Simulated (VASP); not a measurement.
# BaCuSe2: structure and properties in VASP, part 2 of 2

Aim: relax BaCuSe2, then compute properties on the relaxed cell. The cell is invented: it takes the structure of a Materials Project entry for BaCuS2 (space group 119 there), with some of its atoms replaced by other elements, volume scaled by an estimate. It may not be a known or stable phase.

VASP 6.6.1; PBE with D3, no spin polarisation; plane waves and PAW (Ba_sv, Se, Cu); invented cell.

Still holding for the runs below: This run has no spin polarisation, although Cu can carry a moment. Its electron count is odd, so without a moment it is a metal by construction.

So far. Step 9 (Volume scan with PBE + D3 (run 3)): The pressure falls from 2.55 to 1.22 GPa. Step 9 (Volume scan with PBE + D3 (run 3)): The run ends at a pressure of 1.22 GPa, with forces up to 0.020 eV/Å.

The structure was built from a prototype and need not be the compound's stable phase.

### Step 10. Volume scan with PBE + D3 (run 4)

INCAR reads:

```
SYSTEM = BaCuSe2
PREC = Accurate
ENCUT = 400
EDIFF = 1E-06
NELM = 100
ISMEAR = -1
SIGMA = 0.05
LREAL = .FALSE.
ALGO = Normal
GGA = PE
IVDW = 11
NBANDS = 22
LORBIT = 11
LWAVE = .FALSE.
LCHARG = .FALSE.
KPAR = 2
ISIF = 2
```

POSCAR reads:

```
BaCuSe2
1.0
   -2.0923426358      2.0923426358      5.6896393880
    2.0923426358     -2.0923426358      5.6896393880
    2.0923426358      2.0923426358     -5.6896393880
Ba Se Cu
1 2 1
Direct
    0.0000000000      0.0000000000      0.0000000000
    0.6426053901      0.6426053901      0.0000000000
    0.3573946099      0.3573946099      0.0000000000
    0.7500000000      0.2500000000      0.5000000000
```

KPOINTS reads:

```
Automatic mesh
0
Gamma
8 8 8
0 0 0
```

Potentials, in the order of the species: Ba_sv, Se and Cu (PBE family, release 64).

Command:

```sh
> mpirun -np 2 vasp_std
```

Wall time 1.9 min (2 MPI ranks of AMD EPYC 7R43, shared host); peak memory 0.59 GiB; 3.7 min of CPU time.

The pressure falls from 1.22 to 0.03 GPa.

The run ends at a pressure of 0.03 GPa, with forces up to 7.3e-4 eV/Å.

### Step 11. Volume scan with PBE + D3 (run 5)

INCAR is that of step 10.

POSCAR reads:

```
BaCuSe2
1.0
   -2.1061996134      2.1061996134      5.7273202172
    2.1061996134     -2.1061996134      5.7273202172
    2.1061996134      2.1061996134     -5.7273202172
Ba Se Cu
1 2 1
Direct
    0.0000000000      0.0000000000      0.0000000000
    0.6426053901      0.6426053901      0.0000000000
    0.3573946099      0.3573946099      0.0000000000
    0.7500000000      0.2500000000      0.5000000000
```

KPOINTS is that of step 10.

Command:

```sh
> mpirun -np 2 vasp_std
```

Elapsed: 1.8 min, on 2 MPI ranks; peak memory 0.59 GiB.

The pressure falls from 0.03 to -1.04 GPa.

The run ends at a pressure of -1.04 GPa, with forces up to 0.020 eV/Å.

### Step 12. Volume scan with PBE + D3 (run 6)

INCAR is that of step 11.

POSCAR reads:

```
BaCuSe2
1.0
   -2.1198766175      2.1198766175      5.7645116503
    2.1198766175     -2.1198766175      5.7645116503
    2.1198766175      2.1198766175     -5.7645116503
Ba Se Cu
1 2 1
Direct
    0.0000000000      0.0000000000      0.0000000000
    0.6426053901      0.6426053901      0.0000000000
    0.3573946099      0.3573946099      0.0000000000
    0.7500000000      0.2500000000      0.5000000000
```

KPOINTS is that of step 11.

Command:

```sh
> mpirun -np 2 vasp_std
```

Wall time 1.7 min (2 MPI ranks); peak memory 0.6 GiB.

The pressure falls from -1.04 to -1.98 GPa.

The run ends at a pressure of -1.98 GPa, with forces up to 0.038 eV/Å.

### Step 13. Volume scan with PBE + D3 (run 7)

A prediction first. A least-squares parabola for the 6 pressures of evenly scaled cells so far, P = 0.03 -56.4 t +134 t² GPa with t = ln(V/V₁) and V₁ the volume at scale 1, gives -2.80 GPa at t = +0.0583.

INCAR is that of step 12.

POSCAR reads:

```
BaCuSe2
1.0
   -2.1333793804      2.1333793804      5.8012292750
    2.1333793804     -2.1333793804      5.8012292750
    2.1333793804      2.1333793804     -5.8012292750
Ba Se Cu
1 2 1
Direct
    0.0000000000      0.0000000000      0.0000000000
    0.6426053901      0.6426053901      0.0000000000
    0.3573946099      0.3573946099      0.0000000000
    0.7500000000      0.2500000000      0.5000000000
```

KPOINTS is that of step 12.

Command:

```sh
> mpirun -np 2 vasp_std
```

Run time: 2.5 min. Hardware: 2 MPI ranks; peak memory 0.68 GiB.

The pressure falls from -1.98 to -2.82 GPa. The parabola predicted -2.80 GPa, +0.01 GPa off.

### Step 14. Side by side

Times are for 2 MPI ranks of AMD EPYC 7R43, shared host. Results by setting:

```csv
no.,volume scale,energy above the lowest point (meV/atom),pressure (GPa),time,memory (GiB)
1,0.94,18.65,4.031,2.4 min,0.58
2,0.96,8.26,2.553,2 min,0.56
3,0.98,2.2,1.217,1.8 min,0.57
4,1,0,0.02885,1.9 min,0.59
5,1.02,1.25,-1.037,1.8 min,0.59
6,1.04,5.57,-1.981,1.7 min,0.6
7,1.06,12.63,-2.815,2.5 min,0.68
```

### Step 15. Fit for PBE + D3

This step: Birch-Murnaghan fit, PBE with D3; plane waves and PAW; invented cell (VASP 6.6.1).

No new run; the numbers come from the runs before.

This step gave:

| Quantity | Value |
| --- | --- |
| pressure derivative of the bulk modulus | 4.736 |
| r.m.s. error of the fit | 1.63e-6 eV/atom |
| minimum inside the sampled range | yes |
| bulk modulus | 54.71 GPa |
| equilibrium volume of the fit | 24.97 Å³/atom |

Table of energy above the fitted minimum by volume:

```csv
volume (Å³/atom),energy above the fitted minimum (eV/atom)
23.41,0.0187
23.91,0.00828
24.41,0.00222
24.91,2.3e-5
25.41,0.00128
25.91,0.00559
26.40,0.0127
```

The fit over cells of fixed shape and fractional positions puts the volume +0.24 % from the relaxed one. At a finite cutoff and mesh the minimum of the energy and the zero of the stress don't quite coincide, and the relaxation stops at a threshold. The atoms bear forces along the scan, since they were held; freeing them would lower the modulus.

### Step 16. A single point (PBE + D3) with a changed input

This step: PBE with D3, no spin polarisation; plane waves and PAW (Ba_sv, Se, Cu); invented cell (VASP 6.6.1).

A single point gives energy, forces and stress at these settings. Some settings are moved from the usual, to see what they do.

INCAR: that of step 13 with these lines changed.

```diff
@@ -1,3 +1,3 @@
 SYSTEM = BaCuSe2
-PREC = Accurate
+PREC = Low
 ENCUT = 400
@@ -11,3 +11,3 @@
 IVDW = 11
-NBANDS = 22
+NBANDS = 20
 LORBIT = 11
```

POSCAR reads:

```
BaCuSe2
1.0
   -2.0923426358      2.0923426358      5.6896393880
    2.0923426358     -2.0923426358      5.6896393880
    2.0923426358      2.0923426358     -5.6896393880
Ba Se Cu
1 2 1
Direct
    0.0000000000      0.0000000000      0.0000000000
    0.6426053901      0.6426053901      0.0000000000
    0.3573946099      0.3573946099      0.0000000000
    0.7500000000      0.2500000000      0.5000000000
```

KPOINTS is that of step 13.

Command:

```sh
> mpirun -np 2 vasp_std
```

Run time: 42 s. Hardware: 2 MPI ranks; peak memory 0.36 GiB; 82 s of CPU time.

The run converged, and its energy and pressure stay near those of the sound run.

Against the sound run on this cell (volume scan with PBE + D3) the energy at zero smearing moves by -1.2 meV an atom and the pressure by +0.03 GPa.

Settings moved from the usual: PREC = Low and NBANDS = 20.

PREC = Low changes the FFT grids.

### Step 17. Outcome

| Property | Result |
| --- | --- |
| relaxed volume | 24.91 Å³/atom |
| relaxed conventional cell a, b, c | 4.185, 4.185, 11.379 Å |
| space group after relaxing, within 0.02 Å | I-4m2 (No. 119) |
| band gap | none, a metal |
| DOS at the Fermi level | 2.81 states/eV/cell |
| bulk modulus from the fit | 54.7 GPa |
| volume from the fit | 25.0 Å³/atom |

What this shows: With PBE + D3, BaCuSe2 relaxes to 24.91 Å³/atom in space group I-4m2 (held by the symmetry of the run), comes out as a metal and has a bulk modulus of 54.7 GPa at fixed shape and positions, an upper bound. Band structure (PBE + D3): Of the bands kept, 3 cross the Fermi level on this path. Spin-orbit coupling is left out, and with elements this heavy it would split and shift bands near the Fermi level. Magnetism was not tested. With an odd electron count and no spin the cell is a metal by construction. No search among competing phases was made. All values are for a static lattice at zero temperature.

[Lines on the potential files, build, host, timing and source positions are cut from VASP's logs without a mark.]

[Logs are printed without paths, hosts, clocks, repeated set-up lines and the standing remarks that a program may print on its own settings, such as how far it seeks lower states.]

[Hosts, paths, dates, database ids (printed as entryN), source tags and the programs' standing remarks are cut or masked in the printed files.]

[A measured line is paired with the nearest computed mode of its activity, which favours agreement.]

[In band tables of VASP the shares of atoms and orbitals are scaled to a sum of 1 inside the atoms' spheres.]
